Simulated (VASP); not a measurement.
# TiSi11N15 (a cell with a defect) in VASP: a series of runs, part 2 of 2

VASP 6.6.1. The steps go on from the part before.

**4. Single point, PBEsol**

Input file INCAR:

```
SYSTEM = TiSi11N15
ALGO = Normal
EDIFF = 1E-6
ENCUT = 520
GGA = PS
GGA_COMPAT = .False.
ISIF = 2
ISMEAR = -1
LASPH = .True.
LCHARG = .False.
LREAL = .False.
LWAVE = .False.
NBANDS = 84
NELECT = 128.0
NELM = 120
PREC = Accurate
SIGMA = 0.01
```

Input file KPOINTS:

```
Automatic mesh
0
Gamma
  1 1 1
  0.25 0.25 0.25
```

Input file POSCAR:

```
TiSi11N15
1.0
    7.6633883300      0.0000000000      0.0000000000
   -3.8316941700      6.6366889800      0.0000000000
    0.0000000000      0.0000000000      5.8522780000
Si N Ti
11 15 1
Direct
    0.2425185200      0.8241491300      0.3525801300
    0.3940082700      0.2365004600      0.1245193100
    0.8213565500      0.5832726700      0.1277258800
    0.1462470600      0.4007416600      0.3709445600
    0.5883494500      0.7535424500      0.3656123200
    0.7560172200      0.1606289900      0.1265736900
    0.2419579600      0.8239654300      0.8973095500
    0.8647439600      0.6475975300      0.6266629800
    0.1463080300      0.4004031200      0.8763401700
    0.5895189600      0.7545070000      0.8831048700
    0.7589083000      0.1390713100      0.6255694100
    0.3298210300      0.6642755000      0.3788056600
    0.6561117000      0.3264071400      0.1339289100
    0.9818800800      0.6984578800      0.3736224700
    0.3218042600      0.9800431900      0.1250877300
    0.6480610100      0.6665801000      0.1245403700
    0.2889253400      0.2852877200      0.3571914400
    0.0082774000      0.3571573700      0.1239563700
    0.7170488600      0.0100987400      0.3696652600
    0.3303633500      0.6649050900      0.8649533200
    0.9801184700      0.6934146500      0.8808088600
    0.5729091200      1.2005970500      0.6341290900
    0.6435004500      0.6548470300      0.6247169200
    0.2894311000      0.2853447500      0.8912395300
    0.0061556000      0.3413402800      0.6235608600
    0.7194837400      0.0110986300      0.8820427800
    0.4394243400      0.3315425900      0.6241253800
```

Potentials or basis: VASP PAW PBE potentials, release 64 (Si, N, Ti_sv).

Command:

```sh
> cat potpaw_PBE.64/Si/POTCAR potpaw_PBE.64/N/POTCAR potpaw_PBE.64/Ti_sv/POTCAR > POTCAR
> mpirun -np 1 vasp_std > vasp.out
```

OUTCAR:

```text
SYSTEM = TiSi11N15
   EDIFF = 1E-6
   ENCUT = 520
   GGA = PS
   ISIF = 2
   ISMEAR = -1
   LASPH = .True.
   LREAL = .False.
   NELECT = 128.0
   NELM = 120
   PREC = Accurate

 ion  position               nearest neighbor table
   1  0.243  0.824  0.353-  12 1.67  15 1.69  14 1.73   7 2.66   4 2.95   5 2.96   8 2.98   2 3.07
                             3 3.10
   2  0.394  0.237  0.125-  17 1.72  24 1.72  15 1.76  13 1.77  27 2.99  27 3.00   3 3.01   7 3.07
                             1 3.07   6 3.11   4 3.11   9 3.11
   3  0.821  0.583  0.128-  13 1.73  16 1.74  21 1.80  14 1.81   8 2.95   8 2.96   2 3.01   6 3.02
[... 738 lines left out ...]
  Total      -26.6778900    -37.1040871    -23.0344583     -3.4803083     -0.2265109     -0.0700980
  in kB     -143.6034302   -199.7262217   -123.9913357    -18.7340233     -1.2192770     -0.3773280
  external PRESSURE =    -155.7736625 kB  Pullay stress =       0.0000000 kB

 VOLUME and BASIS-vectors are now :
 -----------------------------------------------------------------------------
  energy-cutoff  :      520.00
  volume of cell :      297.64
      direct lattice vectors                 reciprocal lattice vectors
     7.663388330  0.000000000  0.000000000     0.130490582  0.075338772  0.000000000
    -3.831694170  6.636688980  0.000000000     0.000000000  0.150677545  0.000000000
     0.000000000  0.000000000  5.852278000     0.000000000  0.000000000  0.170873632

 POSITION                                       TOTAL-FORCE (eV/Angst)
 -----------------------------------------------------------------------------------
     -1.29937      5.46962      2.06340        -0.168960     -0.034630      0.066366
      2.11324      1.56958      0.72872        -0.076067      0.052182      0.054327
      4.05945      3.87100      0.74749         0.092395      0.104028      0.004589
     -0.41477      2.65960      2.17087        -0.046452      0.081329      0.109421
      1.62141      5.00103      2.13966         0.034860     -0.160322      0.065672
      5.17817      1.06604      0.74074         0.146420      0.050116     -0.078716
[... 19 lines left out ...]
      5.47116      0.07366      5.16196        -0.040893      0.055135      0.116835
      2.09711      2.20035      3.65256         0.008170     -0.105184      0.001595
 -----------------------------------------------------------------------------------
    total drift:                               -0.001192      0.000057      0.000041

  FREE ENERGIE OF THE ION-ELECTRON SYSTEM (eV)
  ---------------------------------------------------
  free  energy   TOTEN  =      -247.9018664721 eV

  energy  without entropy=     -247.9018664721  energy(sigma->0) =     -247.90186647
```

OSZICAR:

```text
N       E                     dE             d eps       ncg     rms          rms(c)
DAV:   1     0.802932322900E+03    0.80293E+03   -0.61784E+04  1040   0.145E+03
DAV:   2    -0.182579050629E+03   -0.98551E+03   -0.92847E+03  1240   0.341E+02
DAV:   3    -0.276320311815E+03   -0.93741E+02   -0.92702E+02  1292   0.112E+02
[... 11 lines left out ...]
DAV:  15    -0.247901851493E+03   -0.18473E-04   -0.52813E-05  1408   0.377E-02    0.245E-02
DAV:  16    -0.247901863537E+03   -0.12043E-04   -0.40073E-05  1584   0.272E-02    0.985E-03
DAV:  17    -0.247901864981E+03   -0.14447E-05   -0.57785E-06  1152   0.124E-02    0.443E-03
DAV:  18    -0.247901866061E+03   -0.10797E-05   -0.12680E-06   776   0.468E-03    0.230E-03
DAV:  19    -0.247901866472E+03   -0.41100E-06   -0.49292E-07   792   0.313E-03
   1 F= -.24790187E+03 E0= -.24790187E+03  d E =-.133034E-11
```

Run time: 10 min. Hardware: 1 thread of Intel Xeon 8259CL, shared host; peak memory 0.46 GiB.

Results:

| Item | Value |
| --- | --- |
| Free energy | -247.9019 eV |
| Largest force | 0.222 eV/Å |

Forces on the atoms (eV/Å):
```
Si  -0.169 -0.035  0.066
Si  -0.076  0.052  0.054
Si   0.092  0.104  0.005
Si  -0.046  0.081  0.109
Si   0.035 -0.160  0.066
Si   0.146  0.050 -0.079
Si  -0.087 -0.118 -0.024
Si   0.081 -0.047  0.029
Si  -0.108  0.180 -0.073
Si  -0.061 -0.188 -0.015
Si   0.074  0.163  0.048
N    0.106 -0.117  0.029
N    0.018 -0.014 -0.136
N    0.048 -0.098 -0.145
N    0.041 -0.041 -0.059
N    0.011 -0.005  0.019
N    0.122  0.012  0.031
N   -0.180 -0.112 -0.012
N   -0.061  0.131 -0.056
N    0.076 -0.082  0.101
N    0.070  0.067 -0.010
N   -0.005  0.174 -0.083
N   -0.106  0.030  0.002
N    0.113  0.065 -0.024
N   -0.102 -0.042  0.040
N   -0.041  0.055  0.117
Ti   0.008 -0.105  0.002
```

Caveat: the k points lie up to 1.07 Å⁻¹ apart; the cell carries a net charge on a neutralising background, which shifts energy and pressure; the cell is charged against a uniform background, so pressure and absolute levels hang on convention; the PAW data sets were made with another functional, which shifts forces and pressure a little.
